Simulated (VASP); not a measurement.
# BePd (Pm-3m) in VASP: single point with PBEsol

Aim: the single point of BePd with PBEsol.

Everything below comes from runs of VASP 6.6.1. Logs are shortened: lines on timing, memory, paths and dates and some standing lists are left out, and cuts for length are marked.

## 1. The crystal as given

The structure is cubic, space group Pm-3m (No. 221). The conventional cell has a = 2.813 Å, b = 2.813 Å, c = 2.813 Å, α = 90.00°, β = 90.00°, γ = 90.00°. Be (site symmetry m-3m) has 8 Pd at 2.44 Å as nearest neighbours. Pd (site symmetry m-3m) is surrounded by 8 Be at 2.44 Å.

## 2. Single point, PBEsol

Contents of INCAR:

```
ALGO     = Normal         # electronic algorithm
EDIFF    = 1E-6           # SCF threshold, eV
ENCUT    = 520            # plane-wave cutoff, eV
GGA      = PS             # functional
ISIF     = 2              # what is computed and relaxed
ISMEAR   = -1             # smearing method
LASPH    = True           # aspherical terms in the spheres
LCHARG   = False          # write CHGCAR
LREAL    = False          # projectors in reciprocal space
LWAVE    = False          # write WAVECAR
NBANDS   = 13             # bands
NELM     = 80             # most SCF steps
PREC     = Accurate       # precision mode
SIGMA    = 0.1            # smearing width, eV
```

Contents of KPOINTS:

```
k-points
0
Gamma
  8 8 8
```

Contents of POSCAR:

```
BePd
1.0
    2.8130000000      0.0000000000      0.0000000000
    0.0000000000      2.8130000000      0.0000000000
    0.0000000000      0.0000000000      2.8130000000
Be Pd
1 1
Direct
    0.0000000000      0.0000000000      0.0000000000
    0.5000000000      0.5000000000      0.5000000000
```

Potentials or basis: VASP PAW PBE potentials, release 64 (Be, Pd).

Started as:

```sh
$ cat potpaw_PBE.64/Be/POTCAR potpaw_PBE.64/Pd/POTCAR > POTCAR
$ mpirun -np 1 vasp_std > vasp.out
```

OUTCAR:

```text
EDIFF = 1E-6
   ENCUT = 520
   GGA = PS
   ISIF = 2
   ISMEAR = -1
   LASPH = True
   LREAL = False
   NELM = 80
   PREC = Accurate

 ion  position               nearest neighbor table
   1  0.000  0.000  0.000-   2 2.44   2 2.44   2 2.44   2 2.44   2 2.44   2 2.44   2 2.44   2 2.44

   2  0.500  0.500  0.500-   1 2.44   1 2.44   1 2.44   1 2.44   1 2.44   1 2.44   1 2.44   1 2.44

  LATTYP: Found a simple cubic cell.
 ALAT       =     2.8130000000

  Lattice vectors:

 A1 = (   2.8130000000,   0.0000000000,   0.0000000000)
 A2 = (   0.0000000000,   2.8130000000,   0.0000000000)
 A3 = (   0.0000000000,   0.0000000000,   2.8130000000)

Analysis of symmetry for initial positions (statically):
=====================================================================
 Subroutine PRICEL returns:
 Original cell was already a primitive cell.

 Routine SETGRP: Setting up the symmetry group for a
 simple cubic supercell.

 Subroutine GETGRP returns: Found 48 space group operations
 (whereof 48 operations were pure point group operations)
 out of a pool of 48 trial point group operations.

The static configuration has the point symmetry O_h .

Analysis of symmetry for dynamics (positions and initial velocities):
=====================================================================
 Subroutine PRICEL returns:
 Original cell was already a primitive cell.

 Routine SETGRP: Setting up the symmetry group for a
 simple cubic supercell.

 Subroutine GETGRP returns: Found 48 space group operations
 (whereof 48 operations were pure point group operations)
 out of a pool of 48 trial point group operations.

The dynamic configuration has the point symmetry O_h .

 Subroutine INISYM returns: Found 48 space group operations
 (whereof 48 operations are pure point group operations),
 and found     1 'primitive' translations

----------------------------------------------------------------------------------------

                                     Primitive cell

  volume of cell :      22.2592

  direct lattice vectors                    reciprocal lattice vectors
     2.813000000  0.000000000  0.000000000     0.355492357  0.000000000  0.000000000
     0.000000000  2.813000000  0.000000000     0.000000000  0.355492357  0.000000000
     0.000000000  0.000000000  2.813000000     0.000000000  0.000000000  0.355492357

  length of vectors
     2.813000000  2.813000000  2.813000000     0.355492357  0.355492357  0.355492357

  position of ions in fractional coordinates (direct lattice)
[... 84 lines left out ...]
   NFREE  =      0    steps in history (QN), initial steepest desc. (CG)
   ISIF   =      2    stress and relaxation
   ISYM   =      2    0-nonsym 1-usesym 2-fastsym
   POTIM  = 0.5000    time-step for ionic-motion
   TEBEG  =    0.0;   TEEND  =   0.0 temperature during run
   PSTRESS=    0.0 pullay stress
   NELECT =      12.0000    total number of electrons
   NUPDOWN=      -1.0000    fix difference up-down
   EMIN   =  10.00;   EMAX   =-10.00  energy-range for DOS
   EFERMI =   0.00;   METHOD = LEGACY
   ISMEAR =    -1;   SIGMA  =   0.10  broadening in eV -4-tet -1-fermi 0-gaus
   EFERMI_NEDOS =   21; number of points for ismear=-14 and -15
   IALGO  =     38    algorithm
   IMIX   =      4    mixing-type and parameters
     AMIX     =   0.40;   BMIX     =  1.00
     AMIX_MAG =   1.60;   BMIX_MAG =  1.00
  volume/ion in A,a.u.               =      11.13        75.11
  Fermi-wavevector in a.u.,A,eV,Ry     =   1.332393  2.517857 24.154012  1.775270
  Thomas-Fermi vector in A             =   2.461331
   LORBIT       =      0    0 simple, 1 ext, 2 COOP (PROOUT), +10 PAW based schemes
   GGA     = PS    functional components
   LHFCALC =     F    Hartree Fock is set to
   AEXX    =    0.0000 exact exchange contribution
   IVDW    =     0    specifies the selected vdW correction
   LEPSILON=     F    determine dielectric tensor
   LRPA    =     F    only Hartree local field effects (RPA)
 non-spin polarized calculation
  energy-cutoff  :      520.00
  volume of cell :       22.26
 maximum number of plane-waves:       624
 NGX is ok and might be reduce to    24
   NGX = 11   NGY = 11   NGZ = 11

 number of electron      12.0000003 magnetization

 Free energy of the ion-electron system (eV)
  ---------------------------------------------------
  ext. energy  EPLUGINS =         0.00000000
  ---------------------------------------------------
  free energy    TOTEN  =       -11.22935418 eV

  energy without entropy =      -11.20424465  energy(sigma->0) =      -11.21679941

 E-fermi :   9.7084     XC(G=0): -12.5044

 val. band max:        9.6611117093   @ k =   0.5000   0.3750   0.1250
 cond. band min:       9.7443784028   @ k =   0.5000   0.1250   0.0000
 fundamental gap:      0.0832666935
 Fermi energy:         9.7083527113

 k-point     1 :       0.0000    0.0000    0.0000
  band No.  band energies     occupation
      1       0.0972      2.00000
      2       4.1804      2.00000
      3       4.1804      2.00000
      4       7.4575      2.00000
      5       7.4575      2.00000
      6       7.4575      2.00000
      7      15.1677      0.00000
      8      15.1677      0.00000
      9      15.1677      0.00000
     10      24.0605      0.00000
     11      24.0605      0.00000
     12      26.5974      0.00000
     13      33.2729      0.00000
[... 354 lines left out ...]
  band No.  band energies     occupation
      1       3.1857      2.00000
      2       4.9007      2.00000
      3       5.4256      2.00000
      4       5.7730      2.00000
      5       7.4194      2.00000
      6       8.9240      1.99922
      7       9.6611      1.23191
      8      16.0623      0.00000
      9      16.3429      0.00000
     10      18.1756      0.00000
     11      24.1223      0.00000
     12      24.4283      0.00000
     13      30.3192      0.00000

 [... further k-points ...]
[... 5 lines left out ...]
  --------------------------------------------------------------------------------------
  -------------------------------------------------------------------------------------
  Total       -0.4057049     -0.4057049     -0.4057049      0.0000000     -0.0000000     -0.0000000
  in kB      -29.2019331    -29.2019331    -29.2019331      0.0000000     -0.0000000     -0.0000000
  external PRESSURE =     -29.2019331 kB  Pullay stress =       0.0000000 kB

 VOLUME and BASIS-vectors are now :
 -----------------------------------------------------------------------------
  energy-cutoff  :      520.00
  volume of cell :       22.26
      direct lattice vectors                 reciprocal lattice vectors
     2.813000000  0.000000000  0.000000000     0.355492357  0.000000000  0.000000000
     0.000000000  2.813000000  0.000000000     0.000000000  0.355492357  0.000000000
     0.000000000  0.000000000  2.813000000     0.000000000  0.000000000  0.355492357

 POSITION                                       TOTAL-FORCE (eV/Angst)
 -----------------------------------------------------------------------------------
      0.00000      0.00000      0.00000         0.000000      0.000000      0.000000
      1.40650      1.40650      1.40650         0.000000      0.000000      0.000000
 -----------------------------------------------------------------------------------
    total drift:                                0.000000     -0.000000     -0.000000

  FREE ENERGIE OF THE ION-ELECTRON SYSTEM (eV)
  ---------------------------------------------------
  free  energy   TOTEN  =       -11.2293541755 eV

  energy  without entropy=      -11.2042446456  energy(sigma->0) =      -11.21679941
```

OSZICAR:

```text
N       E                     dE             d eps       ncg     rms          rms(c)
DAV:   1     0.466643097490E+02    0.46664E+02   -0.62700E+03   910   0.878E+02
DAV:   2    -0.112991474996E+02   -0.57963E+02   -0.54640E+02  1050   0.187E+02
DAV:   3    -0.122275883895E+02   -0.92844E+00   -0.92701E+00  1110   0.237E+01
DAV:   4    -0.122341439482E+02   -0.65556E-02   -0.65548E-02  1103   0.226E+00
DAV:   5    -0.122342849744E+02   -0.14103E-03   -0.14103E-03  1131   0.324E-01    0.105E+01
DAV:   6    -0.113506919002E+02    0.88359E+00   -0.79109E+00  1010   0.207E+01    0.299E+00
DAV:   7    -0.112465522860E+02    0.10414E+00   -0.53762E-01   965   0.601E+00    0.170E+00
DAV:   8    -0.112306744802E+02    0.15878E-01   -0.48749E-03  1108   0.500E-01    0.451E-01
DAV:   9    -0.112293441656E+02    0.13303E-02   -0.94621E-04  1257   0.187E-01    0.207E-02
DAV:  10    -0.112293555507E+02   -0.11385E-04   -0.15846E-05  1105   0.363E-02    0.140E-02
DAV:  11    -0.112293543467E+02    0.12040E-05   -0.51296E-07   765   0.567E-03    0.110E-03
DAV:  12    -0.112293541755E+02    0.17119E-06   -0.62516E-08   630   0.216E-03
   1 F= -.11229354E+02 E0= -.11216799E+02  d E =-.251095E-01
```

It took 11 s on 1 thread of AMD EPYC 7R43 (Zen 3), shared host; peak memory 0.11 GiB.

What came out:

| Property | Result |
| --- | --- |
| Free energy | -11.2294 eV |
| Pressure | -2.9 GPa |
| Band gap on the k mesh | none (metal or under the smearing width) |

Caveat: the PAW data sets were made with another functional, which shifts forces and pressure a little.
